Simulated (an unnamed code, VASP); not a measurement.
## Al2O3 (amorphous Al2O3) in two plane-wave programs

One calculation is typed for both programs; each brings its own data sets. How far apart do they land? Of the first pair: The structure shown is the start of the unnamed-code relaxation below; VASP solves that cell, so the two are compared at the walk's first step.

Calculated with the unnamed code; plane waves, with VASP 6.6.1 beside it; revPBE.

## 1. The structure

The cell holds 155 atoms: 62 Al and 93 O. Its edges and angles: a = 12.280 Å, b = 12.085 Å, c = 12.186 Å, α = 91.0°, β = 90.5°, γ = 88.1°. As first built, before any earlier steps moved the atoms or strained the cell (in the runner's words): 155 atoms (62 Al, 93 O) placed at random at 3 g/cm^3, melted at 5000 K for 10 ps at fixed volume with the Morse and Coulomb pair potential with partial charges (Pedone, Malavasi, Menziani, Cormack and Segre, J. Phys. Chem. B 110, 11780 (2006)). Quenched from 5000 K to 300 K at 20 K/ps and fixed volume, held 5 ps, then minimised at fixed cell.

## 2. The unnamed code: relaxation, revPBE

The unnamed code runs on its default PAW (the set named soft_2) files.

The two programs are compared at the cell with which this relaxation starts, whose forces are those of its first step.

Input file input.yaml:

```yaml
crystal:
  lattice:
    - [12.27816, 0.20648, -0.05457]
    - [0.20453, 12.08314, -0.10566]
    - [-0.05563, -0.10621, 12.18521]
  atoms:
    - { symbol: Al, position: [0.59463, 0.04543, 0.40154] }
    - { symbol: Al, position: [0.36982, 0.99441, 0.24455] }
    - { symbol: Al, position: [0.98504, 0.89032, 0.69717] }
    - { symbol: Al, position: [0.05079, 0.66628, 0.56601] }
    - { symbol: Al, position: [0.35177, 0.23589, 0.17186] }
    - { symbol: Al, position: [0.28283, 0.59802, 0.30267] }
    - { symbol: Al, position: [0.24738, 0.89686, 0.69384] }
    - { symbol: Al, position: [0.10273, 0.60376, 0.09581] }
    - { symbol: Al, position: [0.56794, 0.29343, 0.16577] }
    - { symbol: Al, position: [0.78072, 0.87542, 0.3528] }
    - { symbol: Al, position: [0.46328, 0.6747, 0.96205] }
    - { symbol: Al, position: [0.00594, 0.93444, 0.33497] }
    - { symbol: Al, position: [0.83692, 0.12029, 0.75258] }
    - { symbol: Al, position: [0.21845, 0.85594, 0.33733] }
    - { symbol: Al, position: [0.8081, 0.48252, 0.84897] }
    - { symbol: Al, position: [0.22372, 0.64285, 0.70738] }
    - { symbol: Al, position: [0.98925, 0.6828, 0.32459] }
    - { symbol: Al, position: [0.22775, 0.10632, 0.38887] }
    - { symbol: Al, position: [0.29041, 0.44849, 0.4889] }
    - { symbol: Al, position: [0.86208, 0.52499, 0.19491] }
    - { symbol: Al, position: [0.92853, 0.05383, 0.10239] }
    - { symbol: Al, position: [0.63639, 0.1732, 0.58762] }
    - { symbol: Al, position: [0.69269, 0.97469, 0.9429] }
    - { symbol: Al, position: [0.4847, 0.58947, 0.71759] }
    - { symbol: Al, position: [0.10282, 0.11727, 0.73695] }
    - { symbol: Al, position: [0.73981, 0.36384, 0.62711] }
    - { symbol: Al, position: [0.58088, 0.82411, 0.52973] }
    - { symbol: Al, position: [0.08067, 0.53399, 0.8798] }
    - { symbol: Al, position: [0.89022, 0.71264, 0.8769] }
    - { symbol: Al, position: [0.40737, 0.48343, 0.11635] }
[... 119 atom lines left out ...]
    - { symbol: O, position: [0.2615, 0.88408, 0.20153] }
    - { symbol: O, position: [0.19535, 0.12429, 0.84961] }
    - { symbol: O, position: [0.28012, 0.34431, 0.91166] }
    - { symbol: O, position: [0.14797, 0.24201, 0.41221] }
    - { symbol: O, position: [0.98369, 0.82378, 0.8331] }
    - { symbol: O, position: [0.28711, 0.85484, 0.55965] }
kpoints:
  mp_grid: { grid: [1, 1, 1] }
hamiltonian:
  xc: revpbe
scf:
  occupations: { method: gaussian, width: 0.05 }
output:
  forces: true
  eigenvalues: true
  stress: true
relax:
  f_tol: 0.05
  max_steps: 70
```

Run with:

```console
$ dft run input.yaml --threads 4 --pin off --max-ram 8192MiB --backend cpu --events-out ev --progress --plain --runs-dir out
```

Numbers of over 12 decimals in the logs are rounded to 6 here.

The log of the run:

```text
Warning: output.stress: scf.convergence.dr2_threshold = 1e-7 eV (the SCF's general default) is looser than the 1.08e-8 eV advised for a printed stress (1e-10 eV for each atom of the cell: 155, of which 108 are counted). What an SCF threshold leaves in a stress goes as its square root, and in the free energy as the threshold itself, and one threshold admits the most on a small cell: [figures from the program's tests c [...]
Engine: dft, x86_64-unknown-linux-gnu
Pseudopotentials: kind: paw
Pseudopotential: Al, paw, valence charge 3, recommended cutoff 420 eV (normal), Al.paw
Pseudopotential: O, paw, valence charge 6, recommended cutoff 420 eV (normal), O.paw
Functional definition: revPBE
  parameter kappa = 1.245
  parameter beta = 0.066725
  exchange = pbe_x(kappa = kappa, mu = beta*pi^2/3)
  correlation = pbe_c(beta = beta)
Crystal: 155 atoms, lattice volume = 1807.096 Å³
Basis set: ecut = 420 eV, 35343 PW (Γ), exchange–correlation on 180×162×180 points (8 copies of the dense FFT grid, shifted against one another)
Bands: 527, of which v1, the nominal top of the filled ones, is band 372 counted from 1 (371 counted from 0)
Symmetry: 1 space group operations
Space group: P1 (ITA 1), of the structure as read, at distance tolerance 1.2e-4 Å
k-points: 1
Non-local potential: Al, projectors of the file, l = 0: 2, l = 1: 2, l = 2: 1
Non-local potential: O, projectors of the file, l = 0: 2, l = 1: 2, l = 2: 1
PAW form: soft (Blöchl's): semilocal exchange-correlation on the pseudo side does not see the compensation charge
PAW frozen core: Al, regenerated for the run's functional, and the local potential with it (the file was generated under x = pbe(κ = 0.804, μ = 0.219515), c = pbe(β = 0.066725))
PAW frozen core: O, regenerated for the run's functional, and the local potential with it (the file was generated under x = pbe(κ = 0.804, μ = 0.219515), c = pbe(β = 0.066725))
PAW one-centre angular grid: Al, 110 points (default); XC on 64 Gauss nodes
PAW one-centre angular grid: O, 110 points (default); XC on 64 Gauss nodes
Initial density: superposition of atomic densities (neutral atoms: chi_scale 0, normalization atom), corrected by the library's trained network
Initial wavefunctions: pseudopotential atomic-orbital guess
Functional: x = revpbe(κ = 1.245, μ = 0.219515), c = pbe(β = 0.066725)
SCF iter   1: F=—  HF=-86555.323007 eV  |F-HF|=—  |Δ(HF+E_count)|=         —  Δρ=4.10e-3  dr2=4.22e-1  ethr=1.77e-3  ⟨swp⟩=6.0  Hψ=2370  notcnv=0  defer=62
preconditioner: auto → Resta (q_TF=auto, 2.353 Å⁻¹)  ε∞=3.4  [insulator: Δε(μ)=3.429 eV  Ē_g=15.460 eV  σ=0.050 eV  W_gap=1.00  n_scr=404 (ndim 8)  ℏωp=23.8 eV  f_vac=0.046  D(μ)=0.00/eV (n_scr^D=0)  ε∞_Penn≈3.4]
SCF iter   2: F=—  HF=-86555.255673 eV  |F-HF|=—  |Δ(HF+E_count)|=   6.73e-2  Δρ=2.06e-3  dr2=6.48e-2  ethr=5.67e-5  ⟨swp⟩=2.0  Hψ=818  notcnv=0  defer=148
SCF iter   3: F=—  HF=-86555.258595 eV  |F-HF|=—  |Δ(HF+E_count)|=   2.92e-3  Δρ=8.34e-4  dr2=2.02e-2  ethr=8.71e-6  ⟨swp⟩=3.0  Hψ=670  notcnv=0  defer=148
SCF iter   4: F=—  HF=-86555.263960 eV  |F-HF|=—  |Δ(HF+E_count)|=   5.37e-3  Δρ=2.67e-4  dr2=1.33e-3  ethr=2.71e-6  ⟨swp⟩=2.0  Hψ=665  notcnv=0  defer=148
SCF iter   5: F=—  HF=-86555.264755 eV  |F-HF|=—  |Δ(HF+E_count)|=   7.95e-4  Δρ=1.84e-4  dr2=5.25e-4  ethr=1.79e-7  ⟨swp⟩=2.0  Hψ=817  notcnv=0  defer=148
SCF iter   6: F=—  HF=-86555.264937 eV  |F-HF|=—  |Δ(HF+E_count)|=   1.82e-4  Δρ=3.22e-5  dr2=2.40e-5  ethr=7.05e-8  ⟨swp⟩=2.0  Hψ=669  notcnv=0  defer=148
SCF iter   7: F=-86555.264984 eV  HF=-86555.264987 eV  |F-HF|=2.74e-6  |Δ(HF+E_count)|=   5.02e-5  Δρ=2.53e-5  dr2=9.19e-6  ethr=3.23e-9  ⟨swp⟩=14.0  Hψ=2792  notcnv=0
SCF 1 converged in 7 iterations: F = -86555.264984 eV  dr2 = 9.19e-6
  greatest PAW one-centre occupation: 0.865 electrons in one spin orbital (limit 2), on the O atom at site 121 (counted from 0), in its partial waves of l = 0
[...]
- { symbol: Al, position: [0.648551, 0.512874, 0.058914] }
    - { symbol: Al, position: [0.042429, 0.248717, 0.520919] }
    - { symbol: Al, position: [0.113500, 0.367963, 0.318263] }
    - { symbol: Al, position: [0.173501, 0.079505, 0.993888] }
    - { symbol: Al, position: [0.637596, 0.787485, 0.804139] }
    - { symbol: Al, position: [0.488258, 0.306128, 0.413503] }
    - { symbol: Al, position: [0.790864, 0.277445, 0.163374] }
    - { symbol: Al, position: [0.706313, 0.251327, 0.914033] }
    - { symbol: Al, position: [0.301382, 0.874473, 0.063481] }
    - { symbol: Al, position: [0.907400, 0.474032, 0.455611] }
    - { symbol: Al, position: [0.284500, 0.250954, 0.599502] }
    - { symbol: Al, position: [0.977008, 0.299790, 0.863901] }
    - { symbol: Al, position: [0.855027, 0.049471, 0.528825] }
    - { symbol: Al, position: [0.850209, 0.854399, 0.109138] }
    - { symbol: O, position: [0.548510, 0.430502, 0.114293] }
    - { symbol: O, position: [0.946934, 0.150966, 0.512034] }
    - { symbol: O, position: [0.182952, 0.922917, 0.975729] }
    - { symbol: O, position: [0.360741, 0.249582, 0.729265] }
    - { symbol: O, position: [0.215466, 0.468991, 0.356864] }
    - { symbol: O, position: [0.461085, 0.297120, 0.270607] }
    - { symbol: O, position: [0.597213, 0.942546, 0.820455] }
    - { symbol: O, position: [0.371352, 0.977254, 0.699991] }
    - { symbol: O, position: [0.118684, 0.314379, 0.181714] }
    - { symbol: O, position: [0.891968, 0.172123, 0.171429] }
    - { symbol: O, position: [0.064247, 0.587080, 0.689143] }
    - { symbol: O, position: [0.476174, 0.204627, 0.092383] }
    - { symbol: O, position: [0.311829, 0.379920, 0.130110] }
    - { symbol: O, position: [0.878713, 0.999610, 0.674157] }
    - { symbol: O, position: [0.400684, 0.541568, 0.979473] }
    - { symbol: O, position: [0.378806, 0.995580, 0.088189] }
    - { symbol: O, position: [0.282330, 0.727987, 0.374918] }
    - { symbol: O, position: [0.444690, 0.455652, 0.764320] }
    - { symbol: O, position: [0.322931, 0.960708, 0.382307] }
    - { symbol: O, position: [0.137459, 0.214971, 0.635880] }
    - { symbol: O, position: [0.929592, 0.565241, 0.878520] }
    - { symbol: O, position: [0.770894, 0.481402, 0.707658] }
    - { symbol: O, position: [0.092733, 0.685711, 0.966800] }
    - { symbol: O, position: [0.720680, 0.821589, 0.159963] }
[...]
- { symbol: O, position: [0.603886, 0.00389078, 0.056493] }
    - { symbol: O, position: [0.298696, 0.135791, 0.262564] }
    - { symbol: O, position: [0.261109, 0.886172, 0.200912] }
    - { symbol: O, position: [0.194236, 0.125457, 0.851999] }
    - { symbol: O, position: [0.281997, 0.346638, 0.912320] }
    - { symbol: O, position: [0.138947, 0.247053, 0.408119] }
    - { symbol: O, position: [0.982309, 0.826649, 0.833359] }
    - { symbol: O, position: [0.286566, 0.857066, 0.559808] }
```

Run time: 68 s. Hardware: 4 threads of AMD EPYC 9R45 (Zen 5), shared host; peak memory 2.8 GiB.

## 3. VASP: single point, revPBE, start cell, pair 1

The same cell, functional, mesh and smearing now go to VASP, with its own data sets.

Lines of VASP's logs that name or quote its potential files are left out.

Input file INCAR:

```
SYSTEM = Al2O3
PREC = Accurate
ENCUT = 520
EDIFF = 1E-06
NELM = 120
ISMEAR = 0
SIGMA = 0.05
LREAL = Auto
ALGO = Normal
GGA = RE
NBANDS = 480
LORBIT = 11
LWAVE = .FALSE.
LCHARG = .FALSE.
ISIF = 2
LASPH = .TRUE.
GGA_COMPAT = .FALSE.
EFERMI = MIDGAP
```

Input file POSCAR:

```
Al2O3
1.0
   12.2781600000      0.2064800000     -0.0545700000
    0.2045300000     12.0831400000     -0.1056600000
   -0.0556300000     -0.1062100000     12.1852100000
Al O
62 93
Direct
    0.5946286201      0.0454326149      0.4015400058
    0.3698206531      0.9944114458      0.2445465139
    0.9850406209      0.8903194788      0.6971668788
    0.0507904615      0.6662778781      0.5660116285
    0.3517720403      0.2358922516      0.1718575696
    0.2828294140      0.5980190716      0.3026719028
    0.2473793262      0.8968623762      0.6938380191
    0.1027305578      0.6037639618      0.0958128507
    0.5679439473      0.2934284437      0.1657662322
    0.7807176037      0.8754237689      0.3527966309
    0.4632796729      0.6747022088      0.9620490912
    0.0059384775      0.9344384644      0.3349681155
    0.8369220260      0.1202935804      0.7525829308
    0.2184529863      0.8559382613      0.3373318487
    0.8080965822      0.4825164109      0.8489702282
    0.2237199558      0.6428491905      0.7073765527
    0.9892527236      0.6828038137      0.3245925653
    0.2277529593      0.1063196692      0.3888699674
    0.2904073464      0.4484896009      0.4888988323
    0.8620808901      0.5249876177      0.1949095622
    0.9285337463      0.0538313152      0.1023911696
    0.6363872385      0.1732007980      0.5876163027
    0.6926933618      0.9746901601      0.9428960222
    0.4847025691      0.5894688195      0.7175939926
    0.1028176989      0.1172660214      0.7369508683
    0.7398070884      0.3638417168      0.6271139183
    0.5808780715      0.8241088774      0.5297302107
    0.0806738162      0.5339908186      0.8797980371
    0.8902169077      0.7126395345      0.8768972082
    0.4073734660      0.4834292009      0.1163467433
[... 119 atom lines left out ...]
    0.2614959732      0.8840840034      0.2015297357
    0.1953503662      0.1242889909      0.8496113439
    0.2801228528      0.3443134503      0.9116598289
    0.1479727479      0.2420088849      0.4122083683
    0.9836862640      0.8237819146      0.8331018141
    0.2871108506      0.8548405550      0.5596530624
```

Input file KPOINTS:

```
Automatic mesh
0
Gamma
1 1 1
0 0 0
```

Potentials, in the order of the species: Al and O (PBE family, release 64).

Run with:

```console
$ export OMP_NUM_THREADS=3
$ mpirun -np 1 vasp_gam
```

The log of the run:

```text
[banner, memory and clock lines left out]
running    1 mpi-ranks, on    1 nodes
[...]
Offloading initialized ...    1 GPUs detected
[...]
|                                                                             |
|               ----> ADVICE to this user running VASP <----                  |
|                                                                             |
|     You enforced a specific xc type in the INCAR file but a different       |
|     [... a line on the potential file left out ...]
|     I HOPE YOU KNOW WHAT YOU ARE DOING!                                     |
|                                                                             |

 LDA part: xc-table for (Slater+PW92), standard interpolation
 POSCAR, INCAR and KPOINTS ok, starting setup
[...]
entering main loop
       N       E                     dE             d eps       ncg     rms          rms(c)
DAV:   1     0.645775924265E+04    0.64578E+04   -0.43074E+05   968   0.152E+03
DAV:   2    -0.659437686029E+03   -0.71172E+04   -0.68704E+04  1200   0.359E+02
DAV:   3    -0.124565864590E+04   -0.58622E+03   -0.58199E+03  1136   0.109E+02
DAV:   4    -0.125673374001E+04   -0.11075E+02   -0.11030E+02  1120   0.164E+01
[...]
DAV:  17    -0.109426123653E+04    0.90837E-06   -0.77909E-05  1136   0.176E-02    0.175E-02
DAV:  18    -0.109426123277E+04    0.37558E-05   -0.13238E-05  1136   0.815E-03    0.854E-03
DAV:  19    -0.109426123315E+04   -0.38192E-06   -0.60508E-06  1048   0.440E-03
   1 F= -.10942612E+04 E0= -.10942612E+04  d E =0.000000E+00
```

OUTCAR, selected parts (step 3):

```text
  FREE ENERGIE OF THE ION-ELECTRON SYSTEM (eV)
  ---------------------------------------------------
  free  energy   TOTEN  =     -1094.2612331530 eV

  energy  without entropy=    -1094.2612331530  energy(sigma->0) =    -1094.26123315
```

The run ends at a pressure of -0.46 GPa, with forces up to 0.50 eV/Å.

## 4. Differences

Known differences besides the potentials themselves: the cutoff is 420 eV in the unnamed code and 520 eV in VASP (PREC = Accurate, projectors in real space); the unnamed code makes its cores anew for this functional, VASP keeps those of its PBE data sets. Total energies have different zeros and are not compared.

Forces on 10 of the 155 atoms, those with the largest forces and the largest differences (eV/Å; atoms numbered as in POSCAR):

| atom | unnamed code x, y, z | VASP x, y, z |
| --- | --- | --- |
| Al10 | 0.173, -0.126, 0.307 | 0.180, -0.134, 0.321 |
| Al11 | 0.193, -0.420, -0.134 | 0.200, -0.434, -0.133 |
| Al16 | 0.019, -0.030, -0.049 | 0.033, -0.010, -0.025 |
| Al20 | 0.328, 0.072, 0.170 | 0.326, 0.070, 0.162 |
| Al32 | -0.341, -0.035, 0.103 | -0.353, -0.025, 0.108 |
| Al37 | -0.221, -0.169, -0.032 | -0.235, -0.195, -0.022 |
| Al50 | -0.257, -0.328, -0.024 | -0.250, -0.328, -0.022 |
| Al51 | 0.213, 0.143, 0.000 | 0.236, 0.134, -0.017 |
| Al57 | 0.003, 0.307, 0.238 | -0.006, 0.328, 0.244 |
| Al61 | 0.277, 0.268, -0.040 | 0.282, 0.253, -0.047 |

The forces differ by 9.0 meV/Å r.m.s., which is 8.2 % of the r.m.s. force of 0.109 eV/Å (both taken over all components).

## 5. The unnamed code: relaxation, revPBE

This run makes the geometry at which the two programs are then compared.

The structure compared here is the end of the unnamed-code relaxation.

This is the run of step 2 again, met here at its other cell.

## 6. VASP: single point, revPBE, relaxed atoms in a fixed cell, pair 2

The same cell, functional, mesh and smearing now go to VASP, with its own data sets.

INCAR: that of step 3 with these lines changed.

```diff
@@ -2,3 +2,3 @@
 PREC = Accurate
-ENCUT = 520
+ENCUT = 600
 EDIFF = 1E-06
```

Input file POSCAR:

```
Al2O3
1.0
   12.2781600000      0.2064800000     -0.0545700000
    0.2045300000     12.0831400000     -0.1056600000
   -0.0556300000     -0.1062100000     12.1852100000
Al O
62 93
Direct
    0.5933600000      0.0433700000      0.4011000000
    0.3706800000      0.9937200000      0.2441900000
    0.9860300000      0.8938200000      0.6982500000
    0.0511100000      0.6712800000      0.5656300000
    0.3525000000      0.2376200000      0.1724700000
    0.2816200000      0.5999700000      0.2998400000
    0.2486400000      0.8983100000      0.6947800000
    0.1011100000      0.6061700000      0.0949300000
    0.5692600000      0.2917400000      0.1652600000
    0.7821500000      0.8739200000      0.3647300000
    0.4658400000      0.6739000000      0.9636300000
    0.0060700000      0.9345600000      0.3356600000
    0.8369500000      0.1217200000      0.7544300000
    0.2185800000      0.8575000000      0.3363500000
    0.8075200000      0.4852000000      0.8494900000
    0.2243900000      0.6453600000      0.7080000000
    0.9905400000      0.6841900000      0.3238000000
    0.2241400000      0.1096800000      0.3861200000
    0.2877800000      0.4493100000      0.4852700000
    0.8775100000      0.5053900000      0.2049700000
    0.9279600000      0.0454800000      0.1057800000
    0.6347200000      0.1722700000      0.5871800000
    0.6942200000      0.9697100000      0.9428700000
    0.4860200000      0.5894100000      0.7170200000
    0.1035000000      0.1196100000      0.7374800000
    0.7360400000      0.3629600000      0.6270100000
    0.5779300000      0.8217100000      0.5310100000
    0.0811300000      0.5343600000      0.8780500000
    0.8915800000      0.7126500000      0.8756800000
    0.4078100000      0.4834100000      0.1156300000
[... 119 atom lines left out ...]
    0.2611100000      0.8861700000      0.2009100000
    0.1942400000      0.1254600000      0.8520000000
    0.2820000000      0.3466400000      0.9123200000
    0.1389500000      0.2470500000      0.4081200000
    0.9823100000      0.8266500000      0.8333600000
    0.2865700000      0.8570700000      0.5598100000
```

KPOINTS is that of step 3.

The log of the run:

```text
[banner, memory and clock lines left out]
running    1 mpi-ranks, on    1 nodes
[...]
Offloading initialized ...    1 GPUs detected
[...]
[... a notice as in an earlier step ...]

 LDA part: xc-table for (Slater+PW92), standard interpolation
 POSCAR, INCAR and KPOINTS ok, starting setup
[...]
entering main loop
       N       E                     dE             d eps       ncg     rms          rms(c)
DAV:   1     0.685562605597E+04    0.68556E+04   -0.46660E+05   976   0.170E+03
DAV:   2    -0.606315048746E+03   -0.74619E+04   -0.71857E+04  1192   0.376E+02
DAV:   3    -0.124368519469E+04   -0.63737E+03   -0.63249E+03  1128   0.114E+02
DAV:   4    -0.125618048309E+04   -0.12495E+02   -0.12445E+02  1120   0.175E+01
[...]
DAV:  16    -0.109476433339E+04   -0.46012E-05   -0.24346E-04  1088   0.362E-02    0.220E-02
DAV:  17    -0.109476433284E+04    0.54889E-06   -0.76355E-05  1152   0.171E-02    0.992E-03
DAV:  18    -0.109476433375E+04   -0.90951E-06   -0.93920E-06  1120   0.540E-03
   1 F= -.10947643E+04 E0= -.10947643E+04  d E =0.000000E+00
```

OUTCAR, selected parts (step 6):

```text
  FREE ENERGIE OF THE ION-ELECTRON SYSTEM (eV)
  ---------------------------------------------------
  free  energy   TOTEN  =     -1094.7643337503 eV

  energy  without entropy=    -1094.7643337503  energy(sigma->0) =    -1094.76433375

[... 2 further parts left out ...]
[key lines of the parts left out:]
E-fermi :   5.2758
```

The run ends at a pressure of -1.22 GPa, with forces up to 0.052 eV/Å.

## 7. Differences

What differs besides the data sets and the points named for the pairs above, as far as they apply: the cutoff is 420 eV in the unnamed code and 600 eV in VASP (PREC = Accurate, projectors in real space). Total energies have different zeros and are not compared.

The two programs side by side:

```csv
quantity,unnamed code,VASP,difference
pressure (GPa),-0.56,-1.22,+0.65
gap on the k mesh (eV),3.341,3.331,+0.011
```

The largest component of a force difference here is 30 meV/Å. A gap on the mesh is an upper bound, since the band edges may lie between its points.

## 8. Results

```yaml
r_m_s_force_difference_single_point_revpbe_start_cell_pair_1: 9.0 meV/Å
difference_in_gap_on_the_k_mesh_single_point_revpbe_relaxed_atoms_in_a_fixed_cell_pair_2: 0.011 eV
r_m_s_force_difference_single_point_revpbe_relaxed_atoms_in_a_fixed_cell_pair_2: 8.9 meV/Å
difference_in_pressure_single_point_revpbe_relaxed_atoms_in_a_fixed_cell_pair_2: 0.65 GPa
```

What this shows: The r.m.s. force difference is 9.0 meV/Å (single point, revPBE, start cell, pair 1), within the 12 meV/Å picked in this series as the mark of a large difference. How closely two codes agree says nothing of how well the functional describes the real material.

[Lines on the potential files, build, host, timing and source positions are cut from VASP's logs without a mark.]

[Logs are printed without paths, hosts, clocks, repeated set-up lines and the standing remarks that a program may print on its own settings, such as how far it seeks lower states.]

[Hosts, paths, dates, database ids (printed as entryN), source tags and the programs' standing remarks are cut or masked in the printed files.]

[VASP runs that did not converge can be left out without a line of their own.]
